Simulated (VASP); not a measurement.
# CdAg (Amm2) in VASP: single point with LDA

Aim: the single point of CdAg with LDA.

Program: VASP 6.6.1. These are calculated values, not measurements. Logs are shortened: lines on timing, memory, paths and dates and some standing lists are left out, and cuts for length are marked.

## Step 1: The crystal as given

Symmetry: Amm2, No. 38, orthorhombic system. The conventional cell has a = 4.760 Å, b = 2.951 Å, c = 5.400 Å, α = 90.00°, β = 90.00°, γ = 90.00°. Cd (site symmetry mm2) has 6 Ag at 2.94 to 2.96 Å and 6 Cd at 2.95 to 3.08 Å as nearest neighbours. Ag (site symmetry mm2) has 6 Cd at 2.94 to 2.96 Å and 6 Ag at 2.95 to 3.08 Å as nearest neighbours.

The cell comes from a database or a generator and needn't be the stable form of this composition.

## Step 2: Single point, LDA

INCAR

```
ALGO = Normal ; EDIFF = 1E-7
ENCUT = 520 ; GGA = CA
ISIF = 2 ; ISMEAR = 0
LASPH = T ; LCHARG = F
LREAL = F ; LWAVE = F
NBANDS = 18 ; NELM = 100
PREC = Accurate ; SIGMA = 0.1
```

KPOINTS

```
k-points
0
Gamma
  4 8 8
```

POSCAR

```
CdAg
1.0
    4.7595414700      0.0000000000      0.0000000000
    0.0000000000      1.4753951600      2.7002189100
    0.0000000000     -1.4753951600      2.7002189100
Cd Ag
1 1
Direct
    0.5000000000      0.6605584500      0.6605584500
    0.0000000000      0.3394415500      0.3394415500
```

Potentials or basis: VASP PAW LDA potentials, release 64 (Cd, Ag).

Run with:

```bash
cat potpaw_LDA.64/Cd/POTCAR potpaw_LDA.64/Ag/POTCAR > POTCAR
mpirun -np 1 vasp_std > vasp.out
```

OUTCAR:

```text
EDIFF = 1E-7
   ENCUT = 520
   GGA = CA
   ISIF = 2
   ISMEAR = 0
   LASPH = T
   LREAL = F
   NELM = 100
   PREC = Accurate

 ion  position               nearest neighbor table
   1  0.500  0.661  0.661-   2 2.94   2 2.94   2 2.96   2 2.96   2 2.96   2 2.96
   2  0.000  0.339  0.339-   1 2.94   1 2.94   1 2.96   1 2.96   1 2.96   1 2.96

  LATTYP: Found a base centered orthorhombic cell.
 ALAT       =     2.9507903200
 B/A-ratio  =     1.8301665772
 C/A-ratio  =     1.6129717648

  Lattice vectors:

 A1 = (   0.0000000000,   1.4753951600,  -2.7002189100)
 A2 = (   0.0000000000,   1.4753951600,   2.7002189100)
 A3 = (   4.7595414700,   0.0000000000,   0.0000000000)

Analysis of symmetry for initial positions (statically):
=====================================================================
 Subroutine PRICEL returns:
 Original cell was already a primitive cell.

 Routine SETGRP: Setting up the symmetry group for a
 base centered orthorhombic supercell.

 Subroutine GETGRP returns: Found  4 space group operations
 (whereof  4 operations were pure point group operations)
 out of a pool of  8 trial point group operations.

The static configuration has the point symmetry C_2v.

Analysis of symmetry for dynamics (positions and initial velocities):
=====================================================================
 Subroutine PRICEL returns:
 Original cell was already a primitive cell.

 Routine SETGRP: Setting up the symmetry group for a
 base centered orthorhombic supercell.

 Subroutine GETGRP returns: Found  4 space group operations
 (whereof  4 operations were pure point group operations)
 out of a pool of  8 trial point group operations.

The dynamic configuration has the point symmetry C_2v.

 Subroutine INISYM returns: Found  4 space group operations
 (whereof  4 operations are pure point group operations),
 and found     1 'primitive' translations

----------------------------------------------------------------------------------------

                                     Primitive cell

  volume of cell :      37.9230

  direct lattice vectors                    reciprocal lattice vectors
     4.759541470  0.000000000  0.000000000     0.210104273  0.000000000  0.000000000
     0.000000000  1.475395160  2.700218910     0.000000000  0.338892260  0.185170172
     0.000000000 -1.475395160  2.700218910     0.000000000 -0.338892260  0.185170172

  length of vectors
     4.759541470  3.077007156  3.077007156     0.210104273  0.386181248  0.386181248

  position of ions in fractional coordinates (direct lattice)
     0.500000000  0.660558450  0.660558450
     0.000000000  0.339441550  0.339441550

  ion indices of the primitive-cell ions
   primitive index   ion index
                 1           1
                 2           2

----------------------------------------------------------------------------------------

 KPOINTS: k-points

Automatic generation of k-mesh.
 Grid dimensions read from file:
 generate k-points for:    4    8    8

 Generating k-lattice:

  Cartesian coordinates                     Fractional coordinates (reciprocal lattice)
     0.052526068  0.000000000  0.000000000     0.250000000  0.000000000  0.000000000
     0.000000000  0.042361532  0.023146271     0.000000000  0.125000000  0.000000000
     0.000000000 -0.042361532  0.023146271     0.000000000  0.000000000  0.125000000

  Length of vectors
     0.052526068  0.048272656  0.048272656

  Shift w.r.t. Gamma in fractional coordinates (k-lattice)
     0.000000000  0.000000000  0.000000000

 Subroutine IBZKPT returns following result:
 ===========================================

 Found     63 irreducible k-points:

 Following reciprocal coordinates:
            Coordinates               Weight
  0.000000  0.000000  0.000000      1.000000
  0.250000  0.000000  0.000000      2.000000
  0.500000  0.000000  0.000000      1.000000
  0.000000  0.125000  0.000000      4.000000
  0.250000  0.125000  0.000000      8.000000
  0.500000  0.125000  0.000000      4.000000
[... 16 lines left out ...]
  0.250000  0.375000  0.125000      8.000000
  0.500000  0.375000  0.125000      4.000000
 [... further k-points ...]
   k-points           NKPTS =     63   k-points in BZ     NKDIM =     63   number of bands    NBANDS=     18
   number of dos      NEDOS =    301   number of ions     NIONS =      2
   total plane-waves  NPLWV =  20736
   dimension x,y,z NGX =    36 NGY =   24 NGZ =   24
   dimension x,y,z NGXF=    72 NGYF=   48 NGZF=   48
   ions per type =               1   1
   NGX,Y,Z   is equivalent  to a cutoff of  12.57, 12.97, 12.97 a.u.
   NGXF,Y,Z  is equivalent  to a cutoff of  25.15, 25.93, 25.93 a.u.
 SYSTEM =  unknown system
   PREC   = accura    normal or accurate (medium, high low for compatibility)
   ISTART =      0    job   : 0-new  1-cont  2-samecut
   ICHARG =      2    charge: 1-file 2-atom 10-const
   ISPIN  =      1    spin polarized calculation?
   LNONCOLLINEAR =      F non collinear calculations
   LSORBIT =      F    spin-orbit coupling
   LASPH  =      T    aspherical Exc in radial PAW
   ENCUT  =  520.0 eV  38.22 Ry    6.18 a.u.   8.85  5.72  5.72*2*pi/ulx,y,z
   NELM   =    100;   NELMIN=  2; NELMDL= -5     # of ELM steps
   EDIFF  = 0.1E-06   stopping-criterion for ELM
   LREAL  =      F    real-space projection
   EDIFFG = 0.1E-05   stopping-criterion for IOM
   NSW    =      0    number of steps for IOM
   IBRION =     -1    ionic relax: 0-MD 1-quasi-New 2-CG
   NFREE  =      0    steps in history (QN), initial steepest desc. (CG)
   ISIF   =      2    stress and relaxation
   ISYM   =      2    0-nonsym 1-usesym 2-fastsym
   POTIM  = 0.5000    time-step for ionic-motion
   TEBEG  =    0.0;   TEEND  =   0.0 temperature during run
   PSTRESS=    0.0 pullay stress
   NELECT =      23.0000    total number of electrons
   NUPDOWN=      -1.0000    fix difference up-down
   EMIN   =  10.00;   EMAX   =-10.00  energy-range for DOS
   EFERMI =   0.00;   METHOD = LEGACY
   ISMEAR =     0;   SIGMA  =   0.10  broadening in eV -4-tet -1-fermi 0-gaus
   EFERMI_NEDOS =   21; number of points for ismear=-14 and -15
   IALGO  =     38    algorithm
   IMIX   =      4    mixing-type and parameters
     AMIX     =   0.40;   BMIX     =  1.00
     AMIX_MAG =   1.60;   BMIX_MAG =  1.00
  volume/ion in A,a.u.               =      18.96       127.96
  Fermi-wavevector in a.u.,A,eV,Ry     =   1.385745  2.618678 26.127118  1.920289
  Thomas-Fermi vector in A             =   2.510126
   LORBIT       =      0    0 simple, 1 ext, 2 COOP (PROOUT), +10 PAW based schemes
   GGA     = CA    functional components
   LHFCALC =     F    Hartree Fock is set to
   AEXX    =    0.0000 exact exchange contribution
   IVDW    =     0    specifies the selected vdW correction
   LEPSILON=     F    determine dielectric tensor
   LRPA    =     F    only Hartree local field effects (RPA)
 non-spin polarized calculation
 Gauss-broadening in eV      SIGMA  =   0.10
  energy-cutoff  :      520.00
  volume of cell :       37.92
 maximum number of plane-waves:      1036
 NGX is ok and might be reduce to    36
   NGX = 17   NGY = 11   NGZ = 11

 number of electron      23.0000006 magnetization

 Free energy of the ion-electron system (eV)
  ---------------------------------------------------
  ext. energy  EPLUGINS =         0.00000000
  ---------------------------------------------------
  free energy    TOTEN  =        -5.32484999 eV

  energy without entropy =       -5.32064487  energy(sigma->0) =       -5.32274743

 E-fermi :   5.2999     XC(G=0): -12.0348

 val. band max:        5.2586519944   @ k =   0.5000  -0.3750   0.1250
 cond. band min:       5.3043341221   @ k =   0.5000   0.5000   0.0000
 fundamental gap:      0.0456821277
 Fermi energy:         5.2999135754

 k-point     1 :       0.0000    0.0000    0.0000
  band No.  band energies     occupation
      1      -4.3205      2.00000
      2      -3.9684      2.00000
      3      -3.6956      2.00000
      4      -3.3458      2.00000
      5      -3.2966      2.00000
      6      -3.2142      2.00000
[... 10 lines left out ...]
     17      21.1416      0.00000
     18      22.0237      0.00000

 k-point     2 :       0.2500    0.0000    0.0000
  band No.  band energies     occupation
      1      -4.2993      2.00000
      2      -3.9744      2.00000
      3      -3.7049      2.00000
      4      -3.2932      2.00000
      5      -3.2177      2.00000
      6      -2.8451      2.00000
[... 10 lines left out ...]
     17      20.6628      0.00000
     18      20.7244      0.00000

 k-point     3 :       0.5000    0.0000    0.0000
  band No.  band energies     occupation
      1      -4.2782      2.00000
      2      -3.9794      2.00000
      3      -3.7136      2.00000
      4      -3.2907      2.00000
      5      -3.2220      2.00000
      6      -1.7464      2.00000
[... 10 lines left out ...]
     17      20.4528      0.00000
     18      20.9107      0.00000

 k-point     4 :       0.0000    0.1250    0.0000
  band No.  band energies     occupation
      1      -4.1636      2.00000
      2      -3.9108      2.00000
      3      -3.6975      2.00000
      4      -3.3779      2.00000
      5      -3.3020      2.00000
      6      -2.9994      2.00000
[... 375 lines left out ...]
      4      -3.4803      2.00000
      5      -3.2821      2.00000
      6      -0.8886      2.00000
[... 10 lines left out ...]
     17      17.5041      0.00000
     18      18.5799      0.00000

 k-point    23 :       0.2500    0.3750    0.1250
  band No.  band energies     occupation
      1      -4.1451      2.00000
      2      -3.8710      2.00000
      3      -3.6929      2.00000
      4      -3.4599      2.00000
      5      -3.2618      2.00000
      6      -0.6913      2.00000
[... 10 lines left out ...]
     17      16.1911      0.00000
     18      20.0948      0.00000

 k-point    24 :       0.5000    0.3750    0.1250
  band No.  band energies     occupation
      1      -4.1275      2.00000
      2      -3.9230      2.00000
      3      -3.6730      2.00000
      4      -3.4332      2.00000
      5      -3.2508      2.00000
      6      -0.5658      2.00000
[... 10 lines left out ...]
     17      16.7607      0.00000
     18      16.8517      0.00000

 [... further k-points ...]

------------------------ aborting loop because EDIFF is reached ----------------------------------------

  FORCE on cell =-STRESS in cart. coord.  units (eV):
  Direction    XX          YY          ZZ          XY          YZ          ZX
  --------------------------------------------------------------------------------------
  -------------------------------------------------------------------------------------
  Total       -1.4898695     -1.5171543     -1.6376009      0.0000000      0.0000000      0.0000000
  in kB      -62.9442950    -64.0970297    -69.1856775      0.0000000      0.0000000      0.0000000
  external PRESSURE =     -65.4090007 kB  Pullay stress =       0.0000000 kB

 VOLUME and BASIS-vectors are now :
 -----------------------------------------------------------------------------
  energy-cutoff  :      520.00
  volume of cell :       37.92
      direct lattice vectors                 reciprocal lattice vectors
     4.759541470  0.000000000  0.000000000     0.210104273  0.000000000  0.000000000
     0.000000000  1.475395160  2.700218910     0.000000000  0.338892260  0.185170172
     0.000000000 -1.475395160  2.700218910     0.000000000 -0.338892260  0.185170172

 POSITION                                       TOTAL-FORCE (eV/Angst)
 -----------------------------------------------------------------------------------
      2.37977      0.00000      3.56730         0.000000      0.000000      0.031797
      0.00000      0.00000      1.83313         0.000000      0.000000     -0.031797
 -----------------------------------------------------------------------------------
    total drift:                                0.000000     -0.000000     -0.000460

  FREE ENERGIE OF THE ION-ELECTRON SYSTEM (eV)
  ---------------------------------------------------
  free  energy   TOTEN  =        -5.3248499853 eV

  energy  without entropy=       -5.3206448747  energy(sigma->0) =       -5.32274743
```

It took 21 s on 1 thread of Intel Xeon Platinum 8488C (Sapphire Rapids), shared host; peak memory 0.16 GiB.

Results:

| Quantity | Value |
| --- | --- |
| Free energy | -5.3248 eV |
| Pressure | -6.5 GPa |
| Largest force | 0.032 eV/Å |
| Band gap on the k mesh | none (metal or under the smearing width) |

Forces in eV/Å, atoms in the order of the input:
```
Cd   0.000  0.000  0.032
Ag   0.000  0.000 -0.032
```

Stress tensor (GPa, compression positive):
```
-6.29  0.00  0.00
 0.00 -6.41  0.00
 0.00  0.00 -6.92
```

Levels at points of the mesh, in eV from the Fermi level:
| k point | band 9 | band 10 | band 11 | band 12 | band 13 | band 14 | band 15 | band 16 |
| --- | --- | --- | --- | --- | --- | --- | --- | --- |
| (0.00, 0.00, 0.00) | -4.49 | -4.01 | -3.94 | -1.38 | 1.50 | 12.95 | 14.97 | 15.15 |
| (0.50, 0.00, 0.00) | -4.80 | -4.44 | -4.05 | -3.94 | 9.19 | 9.63 | 13.68 | 14.42 |
| (0.00, 0.50, 0.00) | -4.13 | -3.34 | -1.83 | -0.50 | 5.11 | 5.14 | 7.17 | 7.53 |
| (0.50, 0.50, 0.00) | -4.12 | -3.33 | -1.25 | 0.00 | 1.31 | 2.85 | 9.62 | 10.97 |
| (0.00, 0.50, 0.50) | -4.02 | -3.39 | -2.27 | -0.98 | 4.84 | 4.93 | 6.43 | 7.59 |
| (0.50, 0.50, 0.50) | -4.10 | -3.39 | -1.70 | -0.50 | 0.81 | 2.28 | 11.03 | 11.98 |
